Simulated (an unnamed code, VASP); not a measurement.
**Cross-check of Fe (Iron-alpha) between VASP and the unnamed code**

One calculation is typed for both programs; each brings its own data sets and cutoff. How far apart do they land?

Program: the unnamed code. Level of theory: plane waves, with VASP 6.6.1 beside it; relaxation of cell and atoms at r2SCAN with rVV10. Results are calculated unless marked as measured.

## Step 1: The structure

The structure is cubic, space group Im-3m (No. 229). Conventional cell: a = 2.866 Å, b = 2.866 Å, c = 2.866 Å, α = 90.00°, β = 90.00°, γ = 90.00°. Nearest to Fe lie 8 Fe at 2.48 Å.

As a file:

```xyz
1
Lattice="-1.4332 1.4332 1.4332 1.4332 -1.4332 1.4332 1.4332 1.4332 -1.4332" Properties=species:S:1:pos:R:3 pbc="T T T"
Fe    0.0000    0.0000    0.0000
```

## Step 2: VASP: relaxation of cell and atoms, r2SCAN with rVV10

The relaxed volume is the usual yardstick between codes: its relative difference is about their pressure difference at one cell divided by the bulk modulus.

Lines of VASP's logs that name or quote its potential files are left out.

INCAR reads:

```
SYSTEM = Fe
PREC = Accurate
ENCUT = 520
EDIFF = 1E-06
NELM = 100
ISMEAR = -1
SIGMA = 0.05
LREAL = .FALSE.
ALGO = Normal
METAGGA = R2SCAN
LUSE_VDW = .TRUE.
IVDW_NL = 2
BPARAM = 11.95
CPARAM = 0.0093
LASPH = .TRUE.
NBANDS = 12
ISPIN = 2
MAGMOM = 2.21
LMAXMIX = 4
LORBIT = 11
LWAVE = .FALSE.
LCHARG = .FALSE.
KPAR = 4
IBRION = 2
NSW = 60
ISIF = 3
EDIFFG = -0.01
```

POSCAR reads:

```
Fe
1.0
   -1.4332500000      1.4332500000      1.4332500000
    1.4332500000     -1.4332500000      1.4332500000
    1.4332500000      1.4332500000     -1.4332500000
Fe
1
Direct
    0.0000000000      0.0000000000      0.0000000000
```

KPOINTS reads:

```
Automatic mesh
0
Gamma
11 11 11
0 0 0
```

The projector-augmented-wave data sets are Fe (PBE family, release 64).

Run with:

```sh
> mpirun -np 4 vasp_std
```

Numbers of over 12 decimals in the logs are rounded to 6 here.

The log of the run:

```text
[banner, memory and clock lines left out]
running    4 mpi-ranks, on    1 nodes
 distrk:  each k-point on    1 cores,    4 groups
 distr:  one band on    1 cores,    1 groups

 POSCAR found type information on POSCAR Fe
 POSCAR found :  1 types and       1 ions
|                                                                             |
|               ----> ADVICE to this user running VASP <----                  |
|                                                                             |
|     You have switched on vdW-DFT.                                           |
|     This routine was written and supplied by Jiri Klimes. We recommend      |
|     that you carefully read and cite the following publications:            |
|       J. Klimes, D.R. Bowler, A. Michelides                                 |
|          J. Phys.: Cond Matt. 22 022201 (2010)                              |
|       J. Klimes, D.R. Bowler, A. Michelides                                 |
|          Phys. Rev. B. 83, 195131 (2011)                                    |
|     and references therein.                                                 |
|                                                                             |

|                                                                             |
|               ----> ADVICE to this user running VASP <----                  |
|                                                                             |
|     You enforced a specific xc type in the INCAR file but a different       |
|     [... a line on the potential file left out ...]
|     I HOPE YOU KNOW WHAT YOU ARE DOING!                                     |
|                                                                             |

 LDA part: xc-table for (None), standard interpolation
 POSCAR, INCAR and KPOINTS ok, starting setup
 FFT: planning ... GRIDC
 FFT: planning ... GRID_SOFT
 FFT: planning ... GRID
 WAVECAR not read
 entering main loop
       N       E                     dE             d eps       ncg     rms          rms(c)
Total rVV10 correction in eV:      0.2047004     9.9637552
Total rVV10 correction in eV:      0.2047004     9.9637552
Total rVV10 correction in eV:      0.2047004     9.9637552
Total rVV10 correction in eV:      0.2047004     9.9637552
DAV:   1     0.160256219870E+02    0.16026E+02   -0.40731E+03  2832   0.847E+02
DAV:   2    -0.150737896163E+02   -0.31099E+02   -0.28572E+02  2776   0.139E+02
DAV:   3    -0.159609917690E+02   -0.88720E+00   -0.87924E+00  3112   0.270E+01
DAV:   4    -0.159650672829E+02   -0.40755E-02   -0.40750E-02  3000   0.165E+00
DAV:   5    -0.159650966274E+02   -0.29345E-04   -0.29343E-04  3112   0.144E-01    0.124E+01
Total rVV10 correction in eV:      0.1800533     9.9637550
Total rVV10 correction in eV:      0.1800533     9.9637550
Total rVV10 correction in eV:      0.1800533     9.9637550
Total rVV10 correction in eV:      0.1800533     9.9637550
DAV:   6    -0.142093435566E+02    0.17558E+01   -0.17552E+01  3192   0.570E+01    0.830E+00
Total rVV10 correction in eV:      0.1853504     9.9637549
Total rVV10 correction in eV:      0.1853504     9.9637549
Total rVV10 correction in eV:      0.1853504     9.9637549
Total rVV10 correction in eV:      0.1853504     9.9637549
DAV:   7    -0.141334847642E+02    0.75859E-01   -0.18243E+00  3184   0.154E+01    0.470E+00
Total rVV10 correction in eV:      0.1843370     9.9637550
Total rVV10 correction in eV:      0.1843370     9.9637550
Total rVV10 correction in eV:      0.1843370     9.9637550
Total rVV10 correction in eV:      0.1843370     9.9637550
DAV:   8    -0.141860001728E+02   -0.52515E-01   -0.11587E-01  3360   0.265E+00    0.237E+00
Total rVV10 correction in eV:      0.1822861     9.9637550
Total rVV10 correction in eV:      0.1822861     9.9637550
Total rVV10 correction in eV:      0.1822861     9.9637550
Total rVV10 correction in eV:      0.1822861     9.9637550
DAV:   9    -0.141739209710E+02    0.12079E-01   -0.12510E-01  3120   0.276E+00    0.104E+00
Total rVV10 correction in eV:      0.1816629     9.9637550
Total rVV10 correction in eV:      0.1816629     9.9637550
Total rVV10 correction in eV:      0.1816629     9.9637550
Total rVV10 correction in eV:      0.1816629     9.9637550
DAV:  10    -0.141769190988E+02   -0.29981E-02   -0.96724E-02  3024   0.281E+00    0.682E-01
Total rVV10 correction in eV:      0.1816817     9.9637550
Total rVV10 correction in eV:      0.1816817     9.9637550
Total rVV10 correction in eV:      0.1816817     9.9637550
Total rVV10 correction in eV:      0.1816817     9.9637550
DAV:  11    -0.141837657299E+02   -0.68466E-02   -0.11561E-02  2944   0.108E+00    0.113E-01
Total rVV10 correction in eV:      0.1817175     9.9637550
Total rVV10 correction in eV:      0.1817175     9.9637550
Total rVV10 correction in eV:      0.1817175     9.9637550
Total rVV10 correction in eV:      0.1817175     9.9637550
DAV:  12    -0.141837556825E+02    0.10047E-04   -0.57454E-05  3032   0.750E-02    0.711E-02
Total rVV10 correction in eV:      0.1817213     9.9637550
Total rVV10 correction in eV:      0.1817213     9.9637550
Total rVV10 correction in eV:      0.1817213     9.9637550
Total rVV10 correction in eV:      0.1817213     9.9637550
DAV:  13    -0.141837820938E+02   -0.26411E-04   -0.41552E-05  3208   0.501E-02    0.370E-02
[...]
Total rVV10 correction in eV:      0.1776646     9.9637561
Total rVV10 correction in eV:      0.1776646     9.9637561
Total rVV10 correction in eV:      0.1776646     9.9637561
Total rVV10 correction in eV:      0.1776646     9.9637561
DAV:   3    -0.141845000805E+02    0.50245E-03   -0.18038E-02  3088   0.165E+00    0.104E+00
Total rVV10 correction in eV:      0.1778206     9.9637561
Total rVV10 correction in eV:      0.1778206     9.9637561
Total rVV10 correction in eV:      0.1778206     9.9637561
Total rVV10 correction in eV:      0.1778206     9.9637561
DAV:   4    -0.141836477513E+02    0.85233E-03   -0.75005E-04  3148   0.348E-01    0.245E-01
Total rVV10 correction in eV:      0.1779225     9.9637561
Total rVV10 correction in eV:      0.1779225     9.9637561
Total rVV10 correction in eV:      0.1779225     9.9637561
Total rVV10 correction in eV:      0.1779225     9.9637561
DAV:   5    -0.141829229121E+02    0.72484E-03   -0.11167E-03  3160   0.228E-01    0.337E-02
Total rVV10 correction in eV:      0.1779373     9.9637561
Total rVV10 correction in eV:      0.1779373     9.9637561
Total rVV10 correction in eV:      0.1779373     9.9637561
Total rVV10 correction in eV:      0.1779373     9.9637561
DAV:   6    -0.141829569265E+02   -0.34014E-04   -0.61911E-05  2852   0.540E-02    0.215E-02
Total rVV10 correction in eV:      0.1779758     9.9637561
Total rVV10 correction in eV:      0.1779758     9.9637561
Total rVV10 correction in eV:      0.1779758     9.9637561
Total rVV10 correction in eV:      0.1779758     9.9637561
DAV:   7    -0.141829556077E+02    0.13188E-05   -0.20382E-05  3024   0.449E-02    0.130E-02
Total rVV10 correction in eV:      0.1779765     9.9637561
Total rVV10 correction in eV:      0.1779765     9.9637561
Total rVV10 correction in eV:      0.1779765     9.9637561
Total rVV10 correction in eV:      0.1779765     9.9637561
DAV:   8    -0.141829545937E+02    0.10140E-05   -0.57119E-06  3004   0.221E-02    0.320E-03
Total rVV10 correction in eV:      0.1779814     9.9637561
Total rVV10 correction in eV:      0.1779814     9.9637561
Total rVV10 correction in eV:      0.1779814     9.9637561
Total rVV10 correction in eV:      0.1779814     9.9637561
DAV:   9    -0.141829548694E+02   -0.27570E-06   -0.45437E-07  1428   0.566E-03
Total rVV10 correction in eV:      0.1779822     9.9637561
Total rVV10 correction in eV:      0.1779822     9.9637561
Total rVV10 correction in eV:      0.1779822     9.9637561
Total rVV10 correction in eV:      0.1779822     9.9637561
Total rVV10 correction in eV:      0.1779820     9.9637561
Total rVV10 correction in eV:      0.1779820     9.9637561
Total rVV10 correction in eV:      0.1779820     9.9637561
Total rVV10 correction in eV:      0.1779820     9.9637561
   2 F= -.14182955E+02 E0= -.14180304E+02  d E =0.836592E-03  mag=     2.6087
 trial-energy change:    0.000837  1 .order    0.001035   -0.007248    0.009319
 step:   0.4553(harm=  0.4375)  dis= 0.00000  next Energy=   -14.185460 (dE=-0.167E-02)
 bond charge predicted
       N       E                     dE             d eps       ncg     rms          rms(c)
Total rVV10 correction in eV:      0.1785034     9.9637561
Total rVV10 correction in eV:      0.1785034     9.9637561
Total rVV10 correction in eV:      0.1785034     9.9637561
Total rVV10 correction in eV:      0.1785034     9.9637561
DAV:   1    -0.142076026068E+02   -0.24648E-01   -0.43509E-01  3052   0.100E+01    0.143E+00
Total rVV10 correction in eV:      0.1807306     9.9637556
Total rVV10 correction in eV:      0.1807306     9.9637556
Total rVV10 correction in eV:      0.1807306     9.9637556
Total rVV10 correction in eV:      0.1807306     9.9637556
DAV:   2    -0.141866397534E+02    0.20963E-01   -0.17395E-01  3088   0.513E+00    0.150E+00
Total rVV10 correction in eV:      0.1802308     9.9637556
Total rVV10 correction in eV:      0.1802308     9.9637556
Total rVV10 correction in eV:      0.1802308     9.9637556
Total rVV10 correction in eV:      0.1802308     9.9637556
DAV:   3    -0.141859719391E+02    0.66781E-03   -0.68357E-03  3084   0.105E+00    0.574E-01
Total rVV10 correction in eV:      0.1801300     9.9637556
Total rVV10 correction in eV:      0.1801300     9.9637556
Total rVV10 correction in eV:      0.1801300     9.9637556
Total rVV10 correction in eV:      0.1801300     9.9637556
DAV:   4    -0.141856681102E+02    0.30383E-03   -0.23677E-04  3132   0.224E-01    0.144E-01
Total rVV10 correction in eV:      0.1800604     9.9637556
Total rVV10 correction in eV:      0.1800604     9.9637556
Total rVV10 correction in eV:      0.1800604     9.9637556
Total rVV10 correction in eV:      0.1800604     9.9637556
DAV:   5    -0.141854602753E+02    0.20783E-03   -0.26121E-04  2972   0.137E-01    0.300E-02
Total rVV10 correction in eV:      0.1800606     9.9637556
Total rVV10 correction in eV:      0.1800606     9.9637556
Total rVV10 correction in eV:      0.1800606     9.9637556
Total rVV10 correction in eV:      0.1800606     9.9637556
DAV:   6    -0.141854673739E+02   -0.70986E-05   -0.96461E-06  2980   0.363E-02    0.134E-02
Total rVV10 correction in eV:      0.1800418     9.9637556
Total rVV10 correction in eV:      0.1800418     9.9637556
Total rVV10 correction in eV:      0.1800418     9.9637556
Total rVV10 correction in eV:      0.1800418     9.9637556
DAV:   7    -0.141854698375E+02   -0.24636E-05   -0.85042E-07  1712   0.946E-03    0.311E-03
Total rVV10 correction in eV:      0.1800392     9.9637556
Total rVV10 correction in eV:      0.1800392     9.9637556
Total rVV10 correction in eV:      0.1800392     9.9637556
Total rVV10 correction in eV:      0.1800392     9.9637556
DAV:   8    -0.141854705835E+02   -0.74600E-06   -0.33741E-07  1588   0.505E-03
Total rVV10 correction in eV:      0.1800383     9.9637556
Total rVV10 correction in eV:      0.1800383     9.9637556
Total rVV10 correction in eV:      0.1800383     9.9637556
Total rVV10 correction in eV:      0.1800383     9.9637556
Total rVV10 correction in eV:      0.1800385     9.9637556
Total rVV10 correction in eV:      0.1800385     9.9637556
Total rVV10 correction in eV:      0.1800385     9.9637556
Total rVV10 correction in eV:      0.1800385     9.9637556
   3 F= -.14185471E+02 E0= -.14182785E+02  d E =-.167912E-02  mag=     2.6090
 curvature:  -0.22 expect dE=-0.174E-06 dE for cont linesearch -0.174E-06
 trial: gam= 0.00000 g(F)=  0.610E-62 g(S)=  0.796E-06 ort =-0.759E-04 (trialstep = 0.891E+00)
 search vector abs. value=  0.796E-06
 reached required accuracy - stopping structural energy minimisation
```

OUTCAR, selected parts (step 2):

```text
ion  position               nearest neighbor table
   1  0.000  0.000  0.000-

  LATTYP: Found a body centered cubic cell.
 ALAT       =     2.8665000000

 Subroutine GETGRP returns: Found 48 space group operations
 (whereof 48 operations were pure point group operations)

The static configuration has the point symmetry O_h .

 Found     56 irreducible k-points:

   k-points           NKPTS =     56   k-points in BZ     NKDIM =     56   number of bands    NBANDS=     12

   dimension x,y,z NGX =    18 NGY =   18 NGZ =   18
   dimension x,y,z NGXF=    36 NGYF=   36 NGZF=   36

   ENCUT  =  520.0 eV  38.22 Ry    6.18 a.u.   4.62  4.62  4.62*2*pi/ulx,y,z

   NELECT =       8.0000    total number of electrons

 k-points in reciprocal lattice and weights: Automatic mesh
   0.00000000  0.00000000  0.00000000       0.001
   0.09090909  0.00000000  0.00000000       0.009
   0.18181818  0.00000000  0.00000000       0.009
   0.27272727  0.00000000  0.00000000       0.009
   0.36363636  0.00000000  0.00000000       0.009
   0.45454545  0.00000000  0.00000000       0.009
   0.09090909  0.09090909  0.00000000       0.018
   0.18181818  0.09090909  0.00000000       0.036
   0.27272727  0.09090909  0.00000000       0.036
[...]
-0.45454545 -0.45454545  0.36363636       0.006
  -0.45454545  0.45454545  0.45454545       0.005

 average (electrostatic) potential at core
       1 -48.4690

 E-fermi :   5.5801

 spin component 1
 k-point     1 :       0.0000    0.0000    0.0000
  band No.  band energies     occupation
    ...
      2       2.5461      1.00000
      3       2.5462      1.00000
      4       2.5462      1.00000
      5       3.7720      1.00000
      6       3.7720      1.00000
      7      31.3933      0.00000
      8      31.3933      0.00000
      9      31.3933      0.00000
     10      36.3224      0.00000
     11      36.3224      0.00000
    ...

 k-point     2 :       0.0909    0.0000    0.0000
  band No.  band energies     occupation
    ...
      2       2.4606      1.00000
      3       2.5419      1.00000
      4       2.7239      1.00000
      5       3.6924      1.00000
      6       3.7788      1.00000
      7      29.1172      0.00000
      8      30.7769      0.00000
      9      31.0393      0.00000
     10      35.0846      0.00000
     11      35.4275      0.00000
    ...

 k-point     3 :       0.1818    0.0000    0.0000
  band No.  band energies     occupation
    ...
      2       2.2354      1.00000
      3       2.4996      1.00000
      4       3.2199      1.00000
      5       3.5847      1.00000
      6       3.8023      1.00000
      7      24.9014      0.00000
      8      28.9475      0.00000
      9      30.3749      0.00000
     10      32.0134      0.00000
     11      34.0718      0.00000
    ...

 k-point     4 :       0.2727    0.0000    0.0000
  band No.  band energies     occupation
    ...
      2       1.9497      1.00000
      3       2.6413      1.00000
      4       3.6301      1.00000
      5       3.8445      1.00000
      6       3.9189      1.00000
      7      20.4353      0.00000
      8      26.9518      0.00000
      9      29.3487      0.00000
     10      29.8040      0.00000
     11      33.3553      0.00000
    ...

 k-point     5 :       0.3636    0.0000    0.0000
  band No.  band energies     occupation
    ...
      2       1.6959      1.00000
      3       3.6047      1.00000
      4       3.8953      1.00000
      5       4.0075      1.00000
      6       4.6227      1.00000
      7      16.2907      0.00000
      8      25.4333      0.00000
      9      27.3199      0.00000
     10      29.4276      0.00000
     11      33.1394      0.00000
    ...

 k-point     6 :       0.4545    0.0000    0.0000
  band No.  band energies     occupation
      1       0.2005      1.00000
      2       1.5487      1.00000
      3       3.8002      1.00000
      4       3.9313      1.00000
      5       5.0758      0.99996
      6       5.7704      0.02175
      7      13.1723      0.00000
      8      24.6258      0.00000
      9      26.2000      0.00000
     10      29.2452      0.00000
    ...

  Total        0.0023445      0.0023445      0.0023445      0.0000000     -0.0000000      0.0000000
  in kB        0.3237094      0.3237094      0.3237094      0.0000000     -0.0000000      0.0000000
  external PRESSURE =       0.3237094 kB  Pullay stress =       0.0000000 kB

  energy-cutoff  :      520.00
  volume of cell :       11.60
      direct lattice vectors                 reciprocal lattice vectors
    -1.426203974  1.426203974  1.426203974     0.000000000  0.350580989  0.350580989
     1.426203974 -1.426203974  1.426203974     0.350580989  0.000000000  0.350580989
     1.426203974  1.426203974 -1.426203974     0.350580989  0.350580989  0.000000000

 POSITION                                       TOTAL-FORCE (eV/Angst)
 -----------------------------------------------------------------------------------
      0.00000      0.00000      0.00000         0.000000      0.000000      0.000000
 -----------------------------------------------------------------------------------
    total drift:                                0.000000     -0.000000      0.000000

  FREE ENERGIE OF THE ION-ELECTRON SYSTEM (eV)
  ---------------------------------------------------
  free  energy   TOTEN  =       -14.1854705835 eV

  energy  without entropy=      -14.1800991098  energy(sigma->0) =      -14.18278485

 reached required accuracy - stopping structural energy minimisation

 total charge
# of ion       s       p       d       tot
------------------------------------------
    1        0.484   0.560   6.184   7.228

 magnetization (x)
# of ion       s       p       d       tot
------------------------------------------
    1       -0.014  -0.121   2.811   2.676

[... 6 further parts left out ...]
```

CONTCAR:

```
Fe
   1.00000000000000
    -1.4262039744828772    1.4262039744828772    1.4262039744828772
     1.4262039744828772   -1.4262039744828772    1.4262039744828772
     1.4262039744828772    1.4262039744828772   -1.4262039744828772
  Fe
     1
Direct
     0.0000000000000000    0.0000000000000000    0.0000000000000000
```

SCAN-type functionals tend to overstate the moments of itinerant magnets.

[end of part 1 of 2]

[Lines on the potential files, build, host, timing and source positions are cut from VASP's logs without a mark.]

[Logs are printed without paths, hosts, clocks, repeated set-up lines and the standing remarks that a program may print on its own settings, such as how far it seeks lower states.]

[Hosts, paths, dates, database ids (printed as entryN), source tags and the programs' standing remarks are cut or masked in the printed files.]
